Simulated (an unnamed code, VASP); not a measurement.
# Cross-check of Li2O between VASP and the unnamed code

One calculation is typed for both programs; each brings its own data sets and cutoff. How far apart do they land?

Program: the unnamed code. Level of theory: plane waves, with VASP 6.6.1 beside it; single point at PBEsol and single point at LDA. Results are calculated unless marked as measured.

### Step 1. Starting point

Symmetry: Fm-3m, No. 225, cubic system. The conventional cell has a = 4.620 Å, b = 4.620 Å, c = 4.620 Å, α = 90.00°, β = 90.00°, γ = 90.00°. Nearest to O lie 8 Li at 2.00 Å. Li has 4 O at 2.00 Å nearest. Farther neighbours and most contacts between anions are not listed.

As a file:

```cif
data_structure
_symmetry_space_group_name_H-M 'P 1'
_symmetry_Int_Tables_number 1
_cell_length_a 3.2668
_cell_length_b 3.2668
_cell_length_c 3.2668
_cell_angle_alpha 60.000
_cell_angle_beta 60.000
_cell_angle_gamma 60.000
_cell_volume 24.65
loop_
_atom_site_label
_atom_site_type_symbol
_atom_site_fract_x
_atom_site_fract_y
_atom_site_fract_z
_atom_site_occupancy
O1 O 0.00000 0.00000 0.00000 1
Li2 Li 0.75000 0.75000 0.75000 1
Li3 Li 0.25000 0.25000 0.25000 1
```

### Step 2. The unnamed code: single point, PBEsol

The unnamed code runs on its default PAW (the set named soft_2) files.

With cell and atoms fixed, the geometry can't cause a difference; cores, projectors, grids and the points listed under the comparison can.

Contents of input.yaml:

```yaml
crystal:
  lattice:
    - [0.0, 2.31, 2.31]
    - [2.31, 0.0, 2.31]
    - [2.31, 2.31, 0.0]
  atoms:
    - { symbol: O, position: [0.0, 0.0, 0.0] }
    - { symbol: Li, position: [0.75, 0.75, 0.75] }
    - { symbol: Li, position: [0.25, 0.25, 0.25] }
hamiltonian:
  xc: pbesol
  pseudopotentials: { kind: paw }
kpoints:
  mp_grid: { grid: [8, 8, 8] }
scf:
  occupations: { method: gaussian, width: 0.05 }
  n_extra_bands: 4
output:
  forces: true
  stress: true
  eigenvalues: true
```

The run is started by

```console
dft run input.yaml --threads 2 --pin off --max-ram 4608MiB --backend cpu --events-out ev --progress --plain --runs-dir out
```

Numbers of over 12 decimals in the logs are rounded to 6 here.

The log of the run:

```text
scf.n_extra_bands = 4 over 6 filled bands (N_el = 12.0): the run solves 10 bands
Engine: dft, aarch64-unknown-linux-gnu
Pseudopotentials: kind: paw
Pseudopotential: O, paw, valence charge 6, recommended cutoff 420 eV (normal), O.paw
Pseudopotential: Li, paw, valence charge 3, recommended cutoff 420 eV (normal), Li.paw
Functional definition: PBEsol
  exchange = pbesol_x
  correlation = pbesol_c
Crystal: 3 atoms, lattice volume = 24.653 Å³
Basis set: ecut = 420 eV, 531 PW (Γ), exchange–correlation on 48×48×48 points (8 copies of the dense FFT grid, shifted against one another)
Bands: 10, of which v1, the nominal top of the filled ones, is band 6 counted from 1 (5 counted from 0)
Symmetry: 48 space group operations
Space group: Fm-3m (ITA 225), of the structure as read, at distance tolerance 2.9e-5 Å
k-points: 29 of 512
Non-local potential: O, projectors of the file, l = 0: 2, l = 1: 2, l = 2: 1
Non-local potential: Li, projectors of the file, l = 0: 3, l = 1: 2, l = 2: 1
PAW form: soft (Blöchl's): semilocal exchange-correlation on the pseudo side does not see the compensation charge
PAW frozen core: O, regenerated for the run's functional, and the local potential with it (the file was generated under x = pbe(κ = 0.804, μ = 0.219515), c = pbe(β = 0.066725))
PAW one-centre angular grid: O, 110 points (default); XC on 64 Gauss nodes
PAW one-centre angular grid: Li, 110 points (default); XC on 64 Gauss nodes
Initial density: superposition of atomic densities (neutral atoms: chi_scale 0, normalization atom), corrected by the library's trained network
Initial wavefunctions: pseudopotential atomic-orbital guess
Functional: x = pbesol(κ = 0.804, μ = 0.123457), c = pbesol(β = 0.046)
SCF iter   1: F=—  HF=-969.887641 eV  |F-HF|=—  |Δ(HF+E_count)|=         —  Δρ=1.29e-2  dr2=3.54e-2  ethr=1.77e-3  ⟨swp⟩=5.0  Hψ=1620  notcnv=0
preconditioner: auto → none  [insulator: Δε(μ)=4.648 eV  Ē_g=15.675 eV  σ=0.050 eV  W_gap=1.00  n_scr=8 (ndim 8)  ℏωp=21.2 eV  f_vac=0.000  D(μ)=0.00/eV (n_scr^D=0)  ε∞_Penn≈2.8]
SCF iter   2: F=—  HF=-969.877750 eV  |F-HF|=—  |Δ(HF+E_count)|=   9.89e-3  Δρ=4.16e-3  dr2=4.36e-3  ethr=2.95e-4  ⟨swp⟩=2.0  Hψ=615  notcnv=0
SCF iter   3: F=—  HF=-969.876599 eV  |F-HF|=—  |Δ(HF+E_count)|=   1.15e-3  Δρ=6.02e-4  dr2=3.11e-5  ethr=3.63e-5  ⟨swp⟩=2.4  Hψ=420  notcnv=0
SCF iter   4: F=—  HF=-969.876591 eV  |F-HF|=—  |Δ(HF+E_count)|=   7.87e-6  Δρ=1.82e-4  dr2=6.36e-6  ethr=2.59e-7  ⟨swp⟩=2.3  Hψ=400  notcnv=0
iter 5 did not close the SCF: its close was put off for the readings that it lacked (scf_convergence_deferred on its scf_iter line)
SCF iter   5: F=-969.876589 eV  HF=-969.876589 eV  |F-HF|=1.58e-9  |Δ(HF+E_count)|=   1.64e-6  Δρ=4.15e-6  dr2=2.87e-9  ethr=5.30e-8  ⟨swp⟩=2.1  Hψ=381  notcnv=0
SCF iter   6: F=-969.876589 eV  HF=-969.876589 eV  |F-HF|=1.36e-11  |Δ(HF+E_count)|=  9.22e-10  Δρ=1.16e-6  dr2=2.15e-10  ethr=2.39e-11  ⟨swp⟩=1.4  Hψ=852  notcnv=0
SCF 1 converged in 6 iterations: F = -969.876589 eV  dr2 = 2.15e-10
  greatest PAW one-centre occupation: 1.000 electrons in one spin orbital (limit 2), on the Li atom at site 2 (counted from 0), in its partial waves of l = 0
SCF converged after 6 iterations
Free energy (F): -969.876589 eV
Harris-Foulkes:  -969.876589 eV  (|F-HF|=1.36e-11)
Internal energy: -969.876589 eV  (E = F + TS)
E sigma→0 (E₀):  -969.876589 eV
Fermi energy:    5.224683 eV
--- Per-component energies (eV) ---
  E_band       = -172.338373
  E_kinetic    = 221.714600
  E_local      = -566.221517  (includes V_loc(G=0)·N_el)
  E_nonlocal   = -17.662671
  E_hartree    = 186.265170
  E_xc         = -96.057678
  E_vxc        = -123.679706  (∫ρ·V_xc dr)
  E_paw        = -191.569325  (= ΣΔE_a)
  E_vpaw       = -59.022235  (= ΣTr[D̂ρ^β])
  E_aug_tail   = 0.002610  (compensation charges beyond the density's cutoff)
  E_ewald      = -506.383066
  E_core_change = 0.035288  (= ΣΔE_core)
  E_smearing   = -0.000000  (= −TS)
  E_closure    = -0.000000  (closes the sum)
  Σ components = -969.876589   (vs F -969.876589, Δ=0.00e0)
--- Forces (eV/Å), atoms counted from 1 ---
  atom   1  O     -0.00000000    -0.00000000    -0.00000000
  atom   2  Li    -0.00000000     0.00000000    -0.00000000
  atom   3  Li    -0.00000000    -0.00000000     0.00000000
  max |Σ_I F_I| component: 8.33e-17 eV/Å
--- Stress (GPa, compression-positive) ---
       -2.062072      -0.000000       0.000000
       -0.000000      -2.062072      -0.000000
        0.000000       0.000000      -2.062072
  P = ⅓ Tr σ = -2.0621 GPa (-20.621 kbar)
--- Band table (eV; the first three rows and the last of 29) ---
  k-point 0: bands = ["-39.4687", "-39.1204", "-12.5371", "2.8083", "2.8083", "2.8083", "7.9615", "14.6328", "14.6328", "14.6328"]
  k-point 1: bands = ["-39.4532", "-39.1316", "-12.5076", "2.2889", "2.7362", "2.7362", "8.3825", "14.6517", "14.8478", "14.8478"]
  k-point 2: bands = ["-39.4104", "-39.1646", "-12.4324", "1.2335", "2.5703", "2.5703", "9.3836", "14.4263", "15.1033", "15.1033"]
  k-point 28: bands = ["-39.2751", "-39.2751", "-12.2588", "0.9518", "1.3061", "1.3061", "9.8516", "13.1248", "16.8082", "16.8082"]
```

Wall time 0.49 s (2 threads of Arm Neoverse V1, shared host); peak memory 0.26 GiB; 0.8 s of CPU time.

The column dr2 measures how far the density is from self-consistency, as an energy; F and HF (Harris–Foulkes) agree once it is small.

The run ends at a pressure of -2.06 GPa.

### Step 3. VASP: single point, PBEsol

The same cell, functional, mesh and smearing now go to VASP, with its own data sets and cutoff.

Lines of VASP's logs that name or quote its potential files are left out.

Contents of INCAR:

```
SYSTEM = Li2O
PREC = Accurate
ENCUT = 650
EDIFF = 1E-05
NELM = 100
ISMEAR = 0
SIGMA = 0.05
LREAL = .FALSE.
ALGO = Normal
GGA = PS
NBANDS = 12
LORBIT = 11
LWAVE = .FALSE.
LCHARG = .FALSE.
KPAR = 4
```

Contents of POSCAR:

```
Li2O
1.0
    0.0000000000      2.3100000000      2.3100000000
    2.3100000000      0.0000000000      2.3100000000
    2.3100000000      2.3100000000      0.0000000000
O Li
1 2
Direct
    0.0000000000      0.0000000000      0.0000000000
    0.7500000000      0.7500000000      0.7500000000
    0.2500000000      0.2500000000      0.2500000000
```

Contents of KPOINTS:

```
Automatic mesh
0
Gamma
8 8 8
0 0 0
```

Potentials, in the order of the species: O and Li_sv (PBE family, release 64).

The run is started by

```console
mpirun -np 4 vasp_std
```

The log of the run:

```text
[banner, memory and clock lines left out]
running    4 mpi-ranks, on    1 nodes
 distrk:  each k-point on    1 cores,    4 groups
 distr:  one band on    1 cores,    1 groups

 POSCAR found type information on POSCAR O Li
 POSCAR found :  2 types and       3 ions
|                                                                             |
|               ----> ADVICE to this user running VASP <----                  |
|                                                                             |
|     You enforced a specific xc type in the INCAR file but a different       |
|     [... a line on the potential file left out ...]
|     I HOPE YOU KNOW WHAT YOU ARE DOING!                                     |
|                                                                             |

 LDA part: xc-table for (Slater+PW92), standard interpolation
 POSCAR, INCAR and KPOINTS ok, starting setup
 FFT: planning ... GRIDC
 FFT: planning ... GRID_SOFT
 FFT: planning ... GRID
 WAVECAR not read
 entering main loop
       N       E                     dE             d eps       ncg     rms          rms(c)
DAV:   1     0.490743903598E+02    0.49074E+02   -0.66561E+03   696   0.126E+03
DAV:   2    -0.104803542814E+02   -0.59555E+02   -0.56335E+02   828   0.248E+02
DAV:   3    -0.162561754825E+02   -0.57758E+01   -0.57255E+01  1272   0.585E+01
DAV:   4    -0.163639939837E+02   -0.10782E+00   -0.10779E+00   832   0.834E+00
DAV:   5    -0.163646366628E+02   -0.64268E-03   -0.64266E-03   940   0.613E-01    0.699E+00
DAV:   6    -0.148108332491E+02    0.15538E+01   -0.78090E+00   716   0.155E+01    0.283E+00
DAV:   7    -0.147649961357E+02    0.45837E-01   -0.19779E-01   804   0.330E+00    0.146E+00
DAV:   8    -0.147524960457E+02    0.12500E-01   -0.64771E-02   716   0.264E+00    0.371E-01
DAV:   9    -0.147511508000E+02    0.13452E-02   -0.59242E-03   892   0.676E-01    0.110E-01
DAV:  10    -0.147514381982E+02   -0.28740E-03   -0.58981E-04   748   0.211E-01    0.516E-02
DAV:  11    -0.147514129022E+02    0.25296E-04   -0.47726E-05   812   0.817E-02    0.113E-02
DAV:  12    -0.147514129712E+02   -0.68950E-07   -0.43260E-06   508   0.250E-02
   1 F= -.14751413E+02 E0= -.14751413E+02  d E =-.550230E-22
```

OUTCAR, selected parts (step 3):

```text
ion  position               nearest neighbor table
   1  0.000  0.000  0.000-   2 2.00   2 2.00   2 2.00   2 2.00   3 2.00   3 2.00   3 2.00   3 2.00

  LATTYP: Found a face centered cubic cell.
 ALAT       =     4.6200000000

 Subroutine GETGRP returns: Found 48 space group operations
 (whereof 48 operations were pure point group operations)

The static configuration has the point symmetry O_h .

 Found     29 irreducible k-points:

   k-points           NKPTS =     29   k-points in BZ     NKDIM =     29   number of bands    NBANDS=     12

   dimension x,y,z NGX =    28 NGY =   28 NGZ =   28
   dimension x,y,z NGXF=    56 NGYF=   56 NGZF=   56

   ENCUT  =  650.0 eV  47.77 Ry    6.91 a.u.   6.79  6.79  6.79*2*pi/ulx,y,z

   NELECT =      12.0000    total number of electrons

 k-points in reciprocal lattice and weights: Automatic mesh
   0.00000000  0.00000000  0.00000000       0.002
   0.12500000  0.00000000  0.00000000       0.016
   0.25000000  0.00000000  0.00000000       0.016
   0.37500000  0.00000000  0.00000000       0.016
   0.50000000  0.00000000  0.00000000       0.008
   0.12500000  0.12500000  0.00000000       0.012
   0.25000000  0.12500000  0.00000000       0.047
   0.37500000  0.12500000  0.00000000       0.047
   0.50000000  0.12500000  0.00000000       0.047
[...]
-0.37500000  0.50000000  0.12500000       0.023
  -0.25000000  0.50000000  0.25000000       0.012

 average (electrostatic) potential at core
       1 -71.0098       2 -60.1615       3 -60.1615

 E-fermi :   1.5492

 k-point     1 :       0.0000    0.0000    0.0000
  band No.  band energies     occupation
    ...
      2     -40.7017      2.00000
      3     -14.1301      2.00000
      4       1.2231      2.00000
      5       1.2231      2.00000
      6       1.2231      2.00000
      7       6.3844      0.00000
      8      13.0238      0.00000
      9      13.0238      0.00000
     10      13.0238      0.00000
     11      20.0491      0.00000
    ...

 k-point     2 :       0.1250    0.0000    0.0000
  band No.  band energies     occupation
    ...
      2     -40.7128      2.00000
      3     -14.1000      2.00000
      4       0.7027      2.00000
      5       1.1504      2.00000
      6       1.1504      2.00000
      7       6.8044      0.00000
      8      13.0463      0.00000
      9      13.2388      0.00000
     10      13.2389      0.00000
     11      18.7182      0.00000
    ...

 k-point     3 :       0.2500    0.0000    0.0000
  band No.  band energies     occupation
    ...
      2     -40.7460      2.00000
      3     -14.0232      2.00000
      4      -0.3539      2.00000
      5       0.9848      2.00000
      6       0.9848      2.00000
      7       7.8032      0.00000
      8      12.8297      0.00000
      9      13.4947      0.00000
     10      13.4947      0.00000
     11      17.8719      0.00000
    ...

  Total       -0.3462852     -0.3462852     -0.3462852      0.0000000     -0.0000000      0.0000000
  in kB      -22.5049765    -22.5049765    -22.5049765      0.0000000     -0.0000000      0.0000000
  external PRESSURE =     -22.5049765 kB  Pullay stress =       0.0000000 kB

  energy-cutoff  :      650.00
  volume of cell :       24.65
      direct lattice vectors                 reciprocal lattice vectors
     0.000000000  2.310000000  2.310000000    -0.216450216  0.216450216  0.216450216
     2.310000000  0.000000000  2.310000000     0.216450216 -0.216450216  0.216450216
     2.310000000  2.310000000  0.000000000     0.216450216  0.216450216 -0.216450216

 POSITION                                       TOTAL-FORCE (eV/Angst)
 -----------------------------------------------------------------------------------
      0.00000      0.00000      0.00000        -0.000000     -0.000000     -0.000000
      3.46500      3.46500      3.46500         0.000000      0.000000      0.000000
      1.15500      1.15500      1.15500        -0.000000     -0.000000     -0.000000
 -----------------------------------------------------------------------------------
    total drift:                                0.000000      0.000000      0.000000

  FREE ENERGIE OF THE ION-ELECTRON SYSTEM (eV)
  ---------------------------------------------------
  free  energy   TOTEN  =       -14.7514129712 eV

  energy  without entropy=      -14.7514129712  energy(sigma->0) =      -14.75141297

 total charge
# of ion       s       p       d       tot
------------------------------------------
    1        1.526   3.484   0.000   5.010
    2        2.036   0.094   0.000   2.130
    3        2.036   0.094   0.000   2.130
--------------------------------------------------
tot          5.598   3.672   0.000   9.270

[... 3 further parts left out ...]
```

The run ends at a pressure of -2.25 GPa.

### Step 4. Comparison

Known differences besides the potentials themselves: the cutoff is 420 eV in the unnamed code and 650 eV in VASP; the unnamed code makes its cores anew for this functional, VASP keeps those of its PBE data sets; VASP leaves aspherical gradient terms in its spheres out (LASPH is not set), the unnamed code keeps them. Total energies have different zeros and are not compared.

The two programs side by side:

```tsv
quantity	unnamed code	VASP	difference
pressure (GPa)	-2.06	-2.25	+0.19
pressure without the unnamed code's Pulay correction (GPa)	-2.59	-2.25	-0.34
gap on the k mesh (eV)	4.833	4.820	+0.013
```

A gap on the mesh is an upper bound, since the band edges may lie between its points. The unnamed code's pressure holds a Pulay correction of 0.53 GPa; VASP's holds none.

### Step 5. Further runs

Further runs change the set-up of one program: the unnamed code's method, potentials or start, or VASP's data sets, cutoff or form of LDA. The table gives the unnamed code less VASP for each quantity, since a change that brings one quantity closer may part another.

```tsv
run	pressure (GPa)	gap on the k mesh (eV)
as above	0.19	0.013
The unnamed code's all-electron LAPW method	0.074	0.011
```

The further unnamed-code run took 2.3 s on 2 threads of Arm Neoverse V1, shared host.

### Step 6. VASP: single point, LDA, volume scaled by 0.985

With cell and atoms fixed, the geometry can't cause a difference; cores, projectors, grids and the points listed under the comparison can. The cell compared in this pair holds 22.21 Å³, against 24.65 Å³ for the pair before.

The input asks for a relaxation, which ended at its first step since no free force or stress exceeded the threshold; so it serves as a single point.

Contents of INCAR:

```
SYSTEM = Li2O
PREC = Accurate
ENCUT = 700
EDIFF = 1E-06
NELM = 100
ISMEAR = 0
SIGMA = 0.03
LREAL = .FALSE.
ALGO = Normal
GGA = CA
NBANDS = 12
LORBIT = 11
LWAVE = .FALSE.
LCHARG = .FALSE.
KPAR = 4
IBRION = 2
NSW = 30
ISIF = 4
EDIFFG = -0.01
```

Contents of POSCAR:

```
Li2O
1.0
    0.0000000000      2.2311462205      2.2311462205
    2.2311462205      0.0000000000      2.2311462205
    2.2311462205      2.2311462205      0.0000000000
O Li
1 2
Direct
    0.0000000000      0.0000000000      0.0000000000
    0.7500000000      0.7500000000      0.7500000000
    0.2500000000      0.2500000000      0.2500000000
```

KPOINTS is that of step 3.

The projector-augmented-wave data sets are O and Li_sv (LDA family, release 64).

The run is started by

```console
mpirun -np 4 vasp_std
```

The log of the run:

```text
[banner, memory and clock lines left out]
running    4 mpi-ranks, on    1 nodes
[...]
LDA part: xc-table for (Slater(with rela. corr.)+CA(PZ))
 , standard interpolation
 POSCAR, INCAR and KPOINTS ok, starting setup
[...]
entering main loop
       N       E                     dE             d eps       ncg     rms          rms(c)
DAV:   1     0.457936331702E+02    0.45794E+02   -0.70903E+03   696   0.131E+03
DAV:   2    -0.119125176511E+02   -0.57706E+02   -0.56095E+02   816   0.256E+02
DAV:   3    -0.174769593611E+02   -0.55644E+01   -0.55185E+01  1308   0.581E+01
DAV:   4    -0.175110203223E+02   -0.34061E-01   -0.34055E-01   804   0.642E+00
[...]
DAV:  10    -0.157548163426E+02   -0.95638E-04   -0.27543E-04   812   0.152E-01    0.353E-02
DAV:  11    -0.157548006840E+02    0.15659E-04   -0.24185E-05   800   0.590E-02    0.781E-03
DAV:  12    -0.157548004394E+02    0.24462E-06   -0.27622E-06   800   0.190E-02
   1 F= -.15754800E+02 E0= -.15754800E+02  d E =-.157548E+02
[...]
reached required accuracy - stopping structural energy minimisation
```

From OUTCAR (step 6):

```text
  Total        0.2137649      0.2137649      0.2137649     -0.0000000     -0.0000000      0.0000000
  in kB       15.4181741     15.4181741     15.4181741     -0.0000000     -0.0000000      0.0000000
  external PRESSURE =      15.4181741 kB  Pullay stress =       0.0000000 kB

 POSITION                                       TOTAL-FORCE (eV/Angst)
 -----------------------------------------------------------------------------------
      0.00000      0.00000      0.00000        -0.000000     -0.000000     -0.000000
      3.34672      3.34672      3.34672         0.000000     -0.000000     -0.000000
      1.11557      1.11557      1.11557         0.000000      0.000000      0.000000
 -----------------------------------------------------------------------------------
    total drift:                                0.000000      0.000000      0.000000

  FREE ENERGIE OF THE ION-ELECTRON SYSTEM (eV)
  ---------------------------------------------------
  free  energy   TOTEN  =       -15.7548004394 eV

  energy  without entropy=      -15.7548004394  energy(sigma->0) =      -15.75480044

 reached required accuracy - stopping structural energy minimisation

[... 1 part as in an earlier step ...]

[... 2 further parts left out ...]
[key lines of the parts left out:]
E-fermi :   1.8846
```

The run keeps the 48 symmetry operations of its start, so it cannot find a distortion of lower symmetry.

(Part 1 of 2 ends here.)

[Lines on the potential files, build, host, timing and source positions are cut from VASP's logs without a mark.]

[Logs are printed without paths, hosts, clocks, repeated set-up lines and the standing remarks that a program may print on its own settings, such as how far it seeks lower states.]

[Hosts, paths, dates, database ids (printed as entryN), source tags and the programs' standing remarks are cut or masked in the printed files.]
